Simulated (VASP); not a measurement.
# Zn2CuNi (P4/mmm) in VASP: notebook

The runs below take Zn2CuNi through single point, with PBEsol, BLYP, LDA.

Program: VASP 6.6.1. These are calculated values, not measurements. Logs are shortened: lines on timing, memory, paths and dates and some standing lists are left out, and cuts for length are marked.

## (1) The cell of the first run

Symmetry: P4/mmm, No. 123, tetragonal system. Conventional cell: a = 2.756 Å, b = 2.756 Å, c = 6.348 Å, α = 90.00°, β = 90.00°, γ = 90.00°. Within 3.3 Å of Zn (site symmetry 4mm) lie 4 Ni at 2.48 Å and 4 Cu at 2.55 Å and 6 Zn at 2.76 to 3.28 Å. Within 3.4 Å of Cu (site symmetry 4/mmm) lie 8 Zn at 2.55 Å and 4 Cu at 2.76 Å and 2 Ni at 3.17 Å. Ni (site symmetry 4/mmm) has 8 Zn at 2.48 Å and 4 Ni at 2.76 Å and 2 Cu at 3.17 Å within 3.3 Å.

## (2) Single point, PBEsol, collinear spin, ferromagnetic start

INCAR reads:

```
SYSTEM = Zn2CuNi
PREC     = Accurate       ! precision mode
ENCUT    = 600            ! plane-wave cutoff, eV
EDIFF    = 1E-6           ! SCF threshold, eV
ISMEAR   = -1             ! smearing method
SIGMA    = 0.1            ! smearing width, eV
LREAL    = .FALSE.        ! projectors in reciprocal space
LASPH    = .TRUE.         ! aspherical terms in the spheres
NELM     = 200            ! most SCF steps
ALGO     = Normal         ! electronic algorithm
ISIF     = 2              ! what is computed and relaxed
LWAVE    = .FALSE.        ! write WAVECAR
LCHARG   = .FALSE.        ! write CHGCAR
ISPIN    = 2              ! spin polarisation
MAGMOM   = 0 0 0 1.5      ! initial moments
LORBIT   = 11             ! projections on sites
LMAXMIX  = 4              ! l up to which the mixer works
GGA      = PS             ! functional
NBANDS   = 34             ! bands
GGA_COMPAT= .FALSE.
```

KPOINTS reads:

```
regular mesh
0
G
  9 9 4
  0 0 0
```

POSCAR reads:

```
Zn2CuNi
1.0
    2.7558760000      0.0000000000      0.0000000000
    0.0000000000      2.7558760000      0.0000000000
    0.0000000000      0.0000000000      6.3476230000
Zn Cu Ni
2 1 1
Direct
    0.5000000000      0.5000000000      0.2586430000
    0.5000000000      0.5000000000      0.7413570000
    0.0000000000      0.0000000000      0.0000000000
    0.0000000000      0.0000000000      0.5000000000
```

Potentials or basis: VASP PAW PBE potentials, release 64 (Zn, Cu, Ni).

Run with:

```
$ cat potpaw_PBE.64/Zn/POTCAR potpaw_PBE.64/Cu/POTCAR potpaw_PBE.64/Ni/POTCAR > POTCAR
$ mpirun -np 1 vasp_std > vasp.out
```

OUTCAR:

```text
SYSTEM = Zn2CuNi
   PREC = Accurate
   ENCUT = 600
   EDIFF = 1E-6
   ISMEAR = -1
   LREAL = .FALSE.
   LASPH = .TRUE.
   NELM = 200
   ISIF = 2
   ISPIN = 2
   LORBIT = 11
   GGA = PS

 ion  position               nearest neighbor table
   1  0.500  0.500  0.259-   4 2.48   4 2.48   4 2.48   4 2.48   3 2.55   3 2.55   3 2.55   3 2.55

   2  0.500  0.500  0.741-   4 2.48   4 2.48   4 2.48   4 2.48   3 2.55   3 2.55   3 2.55   3 2.55

   3  0.000  0.000  0.000-   1 2.55   2 2.55   1 2.55   2 2.55   1 2.55   2 2.55   1 2.55   2 2.55

   4  0.000  0.000  0.500-   1 2.48   2 2.48   1 2.48   2 2.48   1 2.48   2 2.48   1 2.48   2 2.48

  LATTYP: Found a simple tetragonal cell.
 ALAT       =     2.7558760000
 C/A-ratio  =     2.3033050108

  Lattice vectors:

 A1 = (   2.7558760000,   0.0000000000,   0.0000000000)
 A2 = (   0.0000000000,   2.7558760000,   0.0000000000)
 A3 = (   0.0000000000,   0.0000000000,   6.3476230000)

Analysis of symmetry for initial positions (statically):
=====================================================================
 Subroutine PRICEL returns:
 Original cell was already a primitive cell.

 Routine SETGRP: Setting up the symmetry group for a
 simple tetragonal supercell.

 Subroutine GETGRP returns: Found 16 space group operations
 (whereof 16 operations were pure point group operations)
 out of a pool of 16 trial point group operations.

The static configuration has the point symmetry D_4h.

Analysis of symmetry for dynamics (positions and initial velocities):
=====================================================================
 Subroutine PRICEL returns:
 Original cell was already a primitive cell.

 Routine SETGRP: Setting up the symmetry group for a
 simple tetragonal supercell.

 Subroutine GETGRP returns: Found 16 space group operations
 (whereof 16 operations were pure point group operations)
 out of a pool of 16 trial point group operations.

The dynamic configuration has the point symmetry D_4h.

Analysis of structural, dynamic, and magnetic symmetry:
=====================================================================
 Subroutine PRICEL returns:
 Original cell was already a primitive cell.

 Routine SETGRP: Setting up the symmetry group for a
 simple tetragonal supercell.

 Subroutine GETGRP returns: Found 16 space group operations
 (whereof 16 operations were pure point group operations)
 out of a pool of 16 trial point group operations.

The overall configuration has the point symmetry D_4h.

 Subroutine INISYM returns: Found 16 space group operations
 (whereof 16 operations are pure point group operations),
 and found     1 'primitive' translations
[... 128 lines left out ...]
   LEPSILON=     F    determine dielectric tensor
   LRPA    =     F    only Hartree local field effects (RPA)
 spin polarized calculation
  energy-cutoff  :      600.00
  volume of cell :       48.21
 maximum number of plane-waves:      1637
 NGX is ok and might be reduce to    24
   NGX = 11   NGY = 11   NGZ = 25

 number of electron      45.0000016 magnetization      -0.0199843

 number of electron      45.0000016 magnetization       0.0000293

 Free energy of the ion-electron system (eV)
  ---------------------------------------------------
  ext. energy  EPLUGINS =         0.00000000
  ---------------------------------------------------
  free energy    TOTEN  =       -14.36313295 eV

  energy without entropy =      -14.30868520  energy(sigma->0) =      -14.33590907

 E-fermi :   5.9568     XC(G=0): -12.8911

 val. band max:        5.9413095483   @ k =   0.4444   0.2222   0.5000
 cond. band min:       6.0197663303   @ k =   0.4444   0.1111   0.2500
 fundamental gap:      0.0784567820
 Fermi energy:         5.9568297538

 spin component 1

 k-point     1 :       0.0000    0.0000    0.0000
  band No.  band energies     occupation
      1      -4.5411      1.00000
      2      -2.2189      1.00000
      3      -1.9240      1.00000
      4      -1.8703      1.00000
      5      -1.7574      1.00000
      6      -1.1429      1.00000
[... 877 lines left out ...]
     33      21.0468      0.00000
     34      22.2544      0.00000

 [... further k-points ...]

 spin component 2

 k-point     1 :       0.0000    0.0000    0.0000
  band No.  band energies     occupation
      1      -4.5410      1.00000
      2      -2.2189      1.00000
      3      -1.9240      1.00000
      4      -1.8703      1.00000
      5      -1.7574      1.00000
      6      -1.1429      1.00000
[... 877 lines left out ...]
     33      21.0468      0.00000
     34      22.2544      0.00000

 [... further k-points ...]

------------------------ aborting loop because EDIFF is reached ----------------------------------------

  FORCE on cell =-STRESS in cart. coord.  units (eV):
  Direction    XX          YY          ZZ          XY          YZ          ZX
  --------------------------------------------------------------------------------------
  -------------------------------------------------------------------------------------
  Total       -0.3518189     -0.3518189     -0.2571480      0.0000000      0.0000000      0.0000000
  in kB      -11.6922832    -11.6922832     -8.5460059      0.0000000      0.0000000      0.0000000
  external PRESSURE =     -10.6435241 kB  Pullay stress =       0.0000000 kB

 VOLUME and BASIS-vectors are now :
 -----------------------------------------------------------------------------
  energy-cutoff  :      600.00
  volume of cell :       48.21
      direct lattice vectors                 reciprocal lattice vectors
     2.755876000  0.000000000  0.000000000     0.362861029  0.000000000  0.000000000
     0.000000000  2.755876000  0.000000000     0.000000000  0.362861029  0.000000000
     0.000000000  0.000000000  6.347623000     0.000000000  0.000000000  0.157539287

 POSITION                                       TOTAL-FORCE (eV/Angst)
 -----------------------------------------------------------------------------------
      1.37794      1.37794      1.64177         0.000000     -0.000000     -0.003467
      1.37794      1.37794      4.70585        -0.000000      0.000000      0.003467
      0.00000      0.00000      0.00000         0.000000      0.000000      0.000000
      0.00000      0.00000      3.17381         0.000000      0.000000      0.000000
 -----------------------------------------------------------------------------------
    total drift:                                0.000000     -0.000000      0.000000

  FREE ENERGIE OF THE ION-ELECTRON SYSTEM (eV)
  ---------------------------------------------------
  free  energy   TOTEN  =       -14.3631329453 eV

  energy  without entropy=      -14.3086852014  energy(sigma->0) =      -14.33590907

 total charge

# of ion       s       p       d       tot
------------------------------------------
    1        0.606   0.566   9.745  10.917
    2        0.606   0.566   9.745  10.917
    3        0.438   0.394   9.176  10.009
    4        0.442   0.455   8.443   9.340
--------------------------------------------------
tot          2.092   1.981  37.110  41.184

 magnetization (x)

# of ion       s       p       d       tot
------------------------------------------
    1        0.000   0.000   0.000   0.000
    2        0.000   0.000   0.000   0.000
    3       -0.000  -0.000   0.000  -0.000
    4        0.000   0.000  -0.000  -0.000
--------------------------------------------------
tot          0.000   0.000  -0.000  -0.000
```

It took 80 s on 1 thread of Intel Xeon 6975P-C (Granite Rapids), shared host; peak memory 0.29 GiB.

Results:

| Property | Result |
| --- | --- |
| Free energy | -14.3631 eV |
| Pressure | -1.1 GPa |
| Largest force | 0.003 eV/Å |
| Net moment | 0.00 μB per cell |
| Valence electrons inside the program's atomic spheres | Zn 10.92; Cu 10.01; Ni 9.34 |

Forces in eV/Å, atoms in the order of the input:
```
Zn   0.000  0.000 -0.003
Zn   0.000  0.000  0.003
Cu   0.000  0.000  0.000
Ni   0.000  0.000  0.000
```

Stress tensor (GPa, compression positive):
```
-1.17  0.00  0.00
 0.00 -1.17  0.00
 0.00  0.00 -0.85
```

Caveat: the moments typed at the start vanished in this run; the PAW data sets were made with another functional, which shifts forces and pressure a little.

## (3) Single point, BLYP, collinear spin, ferromagnetic start

INCAR reads:

```
SYSTEM = Zn2CuNi
AGGAC    = 1.0          
AGGAX    = 1.0          
ALDAC    = 0.0          
ALDAX    = 1.0          
ALGO     = Normal         ! electronic algorithm
EDIFF    = 1E-6           ! SCF threshold, eV
ENCUT    = 600            ! plane-wave cutoff, eV
GGA      = B5             ! functional
GGA_COMPAT= .FALSE.      
ISIF     = 2              ! what is computed and relaxed
ISMEAR   = -1             ! smearing method
ISPIN    = 2              ! spin polarisation
LASPH    = .TRUE.         ! aspherical terms in the spheres
LCHARG   = .FALSE.        ! write CHGCAR
LMAXMIX  = 4              ! l up to which the mixer works
LORBIT   = 11             ! projections on sites
LREAL    = .FALSE.        ! projectors in reciprocal space
LWAVE    = .FALSE.        ! write WAVECAR
MAGMOM   = 0 0 0 1.5      ! initial moments
NBANDS   = 34             ! bands
NELM     = 200            ! most SCF steps
PREC     = Accurate       ! precision mode
SIGMA    = 0.1            ! smearing width, eV
```

KPOINTS reads:

```
k-points
0
G
  9 9 4
  0 0 0
```

POSCAR is that of step 2.

Potentials or basis: VASP PAW PBE potentials, release 64 (Zn, Cu, Ni).

Run with:

```
$ cat potpaw_PBE.64/Zn/POTCAR potpaw_PBE.64/Cu/POTCAR potpaw_PBE.64/Ni/POTCAR > POTCAR
$ mpirun -np 1 vasp_std > vasp.out
```

OUTCAR:

```text
SYSTEM = Zn2CuNi
   EDIFF = 1E-6
   ENCUT = 600
   GGA = B5
   ISIF = 2
   ISMEAR = -1
   ISPIN = 2
   LASPH = .TRUE.
   LORBIT = 11
   LREAL = .FALSE.
   NELM = 200
   PREC = Accurate

 ion  position               nearest neighbor table
   1  0.500  0.500  0.259-   4 2.48   4 2.48   4 2.48   4 2.48   3 2.55   3 2.55   3 2.55   3 2.55

   2  0.500  0.500  0.741-   4 2.48   4 2.48   4 2.48   4 2.48   3 2.55   3 2.55   3 2.55   3 2.55

   3  0.000  0.000  0.000-   1 2.55   2 2.55   1 2.55   2 2.55   1 2.55   2 2.55   1 2.55   2 2.55

   4  0.000  0.000  0.500-   1 2.48   2 2.48   1 2.48   2 2.48   1 2.48   2 2.48   1 2.48   2 2.48

  LATTYP: Found a simple tetragonal cell.
 ALAT       =     2.7558760000
 C/A-ratio  =     2.3033050108

  Lattice vectors:

 A1 = (   2.7558760000,   0.0000000000,   0.0000000000)
 A2 = (   0.0000000000,   2.7558760000,   0.0000000000)
 A3 = (   0.0000000000,   0.0000000000,   6.3476230000)

Analysis of symmetry for initial positions (statically):
[... 1101 lines left out ...]
      6      -0.7040      1.00000
[... 877 lines left out ...]
     33      21.8046      0.00000
     34      23.0029      0.00000

 [... further k-points ...]
[... 5 lines left out ...]
  --------------------------------------------------------------------------------------
  -------------------------------------------------------------------------------------
  Total        4.2964566      4.2964566      4.4306400      0.0000000      0.0000000     -0.0000000
  in kB      142.7876146    142.7876146    147.2470394      0.0000000      0.0000000     -0.0000000
  external PRESSURE =     144.2740895 kB  Pullay stress =       0.0000000 kB

 VOLUME and BASIS-vectors are now :
 -----------------------------------------------------------------------------
  energy-cutoff  :      600.00
  volume of cell :       48.21
      direct lattice vectors                 reciprocal lattice vectors
     2.755876000  0.000000000  0.000000000     0.362861029  0.000000000  0.000000000
     0.000000000  2.755876000  0.000000000     0.000000000  0.362861029  0.000000000
     0.000000000  0.000000000  6.347623000     0.000000000  0.000000000  0.157539287

 POSITION                                       TOTAL-FORCE (eV/Angst)
 -----------------------------------------------------------------------------------
      1.37794      1.37794      1.64177         0.000000      0.000000     -0.050285
      1.37794      1.37794      4.70585         0.000000     -0.000000      0.050285
      0.00000      0.00000      0.00000         0.000000      0.000000      0.000000
      0.00000      0.00000      3.17381         0.000000      0.000000      0.000000
 -----------------------------------------------------------------------------------
    total drift:                                0.000000     -0.000000      0.000000

  FREE ENERGIE OF THE ION-ELECTRON SYSTEM (eV)
  ---------------------------------------------------
  free  energy   TOTEN  =        -8.6613199805 eV

  energy  without entropy=       -8.6092101907  energy(sigma->0) =       -8.63526509

 total charge

# of ion       s       p       d       tot
------------------------------------------
    1        0.624   0.561   9.765  10.950
    2        0.624   0.561   9.765  10.950
    3        0.450   0.390   9.219  10.060
    4        0.444   0.443   8.503   9.390
--------------------------------------------------
tot          2.141   1.956  37.251  41.348

 magnetization (x)

# of ion       s       p       d       tot
------------------------------------------
    1       -0.000  -0.000  -0.000  -0.000
    2       -0.000  -0.000  -0.000  -0.000
    3        0.000  -0.000   0.000   0.000
    4        0.000  -0.000   0.000   0.000
--------------------------------------------------
tot          0.000  -0.000   0.000   0.000
```

OSZICAR:

```text
N       E                     dE             d eps       ncg     rms          rms(c)
DAV:   1     0.327791878152E+03    0.32779E+03   -0.22226E+04  6496   0.240E+03
DAV:   2     0.211046189285E+02   -0.30669E+03   -0.28813E+03  6120   0.407E+02
DAV:   3    -0.975130319048E+01   -0.30856E+02   -0.29813E+02  6400   0.144E+02
DAV:   4    -0.103325396626E+02   -0.58124E+00   -0.58020E+00  7304   0.213E+01
DAV:   5    -0.103458726506E+02   -0.13333E-01   -0.13332E-01  9026   0.298E+00    0.144E+01
DAV:   6    -0.102525416412E+02    0.93331E-01   -0.19541E+01  8166   0.105E+02    0.855E+00
DAV:   7    -0.870737032067E+01    0.15452E+01   -0.60287E+00  7490   0.102E+02    0.484E+00
DAV:   8    -0.877694379727E+01   -0.69573E-01   -0.21129E+00  9476   0.188E+01    0.385E+00
DAV:   9    -0.867407048559E+01    0.10287E+00   -0.71757E-01  8750   0.142E+01    0.163E+00
DAV:  10    -0.866109482780E+01    0.12976E-01   -0.54661E-02  8762   0.267E+00    0.272E-01
DAV:  11    -0.866121849220E+01   -0.12366E-03   -0.26686E-03  7670   0.415E-01    0.112E-01
DAV:  12    -0.866129495438E+01   -0.76462E-04   -0.29357E-04 10122   0.212E-01    0.519E-02
DAV:  13    -0.866132011614E+01   -0.25162E-04   -0.71290E-05  8484   0.742E-02    0.124E-02
DAV:  14    -0.866131998055E+01    0.13559E-06   -0.39714E-06  6182   0.215E-02
   1 F= -.86613200E+01 E0= -.86352651E+01  d E =-.521098E-01  mag=     0.0003
```

stdout:

```text
POSCAR found type information on POSCAR ZnCuNi
 POSCAR found :  3 types and       4 ions
 scaLAPACK will be used
 -----------------------------------------------------------------------------
|                                                                             |
|                                                                             |
|     You enforced a specific xc type in the INCAR file but a different       |
|     I HOPE YOU KNOW WHAT YOU ARE DOING!                                     |
|                                                                             |
 -----------------------------------------------------------------------------

 LDA part: xc-table for (Slater(with rela. corr.)+VWN5), standard interpolation
 POSCAR, INCAR and KPOINTS ok, starting setup
 FFT: planning ... GRIDC
 FFT: planning ... GRID_SOFT
 FFT: planning ... GRID
 WAVECAR not read
 entering main loop
```

Run time: 78 s. Hardware: 1 thread of Intel Xeon 6975P-C (Granite Rapids), shared host; peak memory 0.3 GiB.

Results:

- Free energy: -8.6613 eV
- Pressure: 14.4 GPa
- Largest force: 0.050 eV/Å
- Net moment: 0.00 μB per cell
- Valence electrons inside the program's atomic spheres: Zn 10.95; Cu 10.06; Ni 9.39

Forces in eV/Å, atoms in the order of the input:
```
Zn   0.000  0.000 -0.050
Zn   0.000  0.000  0.050
Cu   0.000  0.000  0.000
Ni   0.000  0.000  0.000
```

Stress tensor (GPa, compression positive):
```
14.28  0.00  0.00
 0.00 14.28  0.00
 0.00  0.00 14.72
```

Levels at points of the mesh, in eV from the Fermi level:
Spin up:
```tsv
k point	band 19	band 20	band 21	band 22	band 23	band 24	band 25	band 26	band 27	band 28
(0.00, 0.00, 0.00)	-2.46	-1.42	-1.31	-1.31	-0.92	3.72	8.56	8.56	9.46	13.22
(0.00, 0.00, 0.50)	-2.46	-1.35	-1.35	-0.93	-0.41	0.10	9.95	9.95	10.03	10.03
```
Spin down:
| k point | band 20 | band 21 | band 22 | band 23 | band 24 | band 25 | band 26 | band 27 |
| --- | --- | --- | --- | --- | --- | --- | --- | --- |
| (0.00, 0.00, 0.00) | -1.42 | -1.31 | -1.31 | -0.92 | 3.72 | 8.56 | 8.56 | 9.46 |
| (0.00, 0.00, 0.50) | -1.35 | -1.35 | -0.92 | -0.41 | 0.11 | 9.95 | 9.95 | 10.03 |

Caveat: the cell stands under pressure; the moments typed at the start vanished in this run; the PAW data sets were made with another functional, which shifts forces and pressure a little.

## (4) Single point, LDA, collinear spin, ferromagnetic start

INCAR reads:

```
SYSTEM = Zn2CuNi
  ALGO = Normal
  EDIFF = 1E-6
  ENCUT = 600
  GGA_COMPAT = .FALSE.
  ISIF = 2
  ISMEAR = -1
  ISPIN = 2
  LASPH = .TRUE.
  LCHARG = .FALSE.
  LMAXMIX = 4
  LORBIT = 11
  LREAL = .FALSE.
  LWAVE = .FALSE.
  MAGMOM = 0 0 0 1.5
  NBANDS = 34
  NELM = 200
  PREC = Accurate
  SIGMA = 0.1
```

KPOINTS is that of step 3.

POSCAR is that of step 3.

Potentials or basis: VASP PAW LDA potentials, release 64 (Zn, Cu, Ni).

Run with:

```
$ cat potpaw_LDA.64/Zn/POTCAR potpaw_LDA.64/Cu/POTCAR potpaw_LDA.64/Ni/POTCAR > POTCAR
$ mpirun -np 1 vasp_std > vasp.out
```

Run time: 65 s. Hardware: 1 thread of Intel Xeon 6975P-C (Granite Rapids), shared host; peak memory 0.26 GiB.

Results (log left out):

| Item | Value |
| --- | --- |
| Free energy | -15.8001 eV |
| Pressure | -6.9 GPa |
| Largest force | 0.040 eV/Å |
| Net moment | 0.00 μB per cell |
| Valence electrons inside the program's atomic spheres | Zn 10.93; Cu 10.02; Ni 9.35 |

Forces on the atoms (eV/Å):
```
Zn   0.000  0.000  0.040
Zn   0.000  0.000 -0.040
Cu   0.000  0.000  0.000
Ni   0.000  0.000  0.000
```

Stress tensor (GPa, compression positive):
```
-7.03  0.00  0.00
 0.00 -7.03  0.00
 0.00  0.00 -6.71
```

Levels at points of the mesh, in eV from the Fermi level:
Spin up:
| k point | band 21 | band 22 | band 23 | band 24 | band 25 | band 26 |
| --- | --- | --- | --- | --- | --- | --- |
| (0.00, 0.00, 0.00) | -1.28 | -1.28 | -0.86 | 3.69 | 8.55 | 8.55 |
| (0.00, 0.00, 0.50) | -1.32 | -0.86 | -0.40 | 0.11 | 9.94 | 9.94 |
Spin down:
```
           k point  band 19  band 20  band 21  band 22  band 23  band 24  band 25  band 26  band 27  band 28
(0.00, 0.00, 0.00)    -2.46    -1.38    -1.28    -1.28    -0.86     3.69     8.55     8.55     9.44    13.24
(0.00, 0.00, 0.50)    -2.46    -1.32    -1.32    -0.86    -0.40     0.11     9.94     9.94    10.01    10.01
```

Caveat: the cell stands under tension; the moments typed at the start vanished in this run.
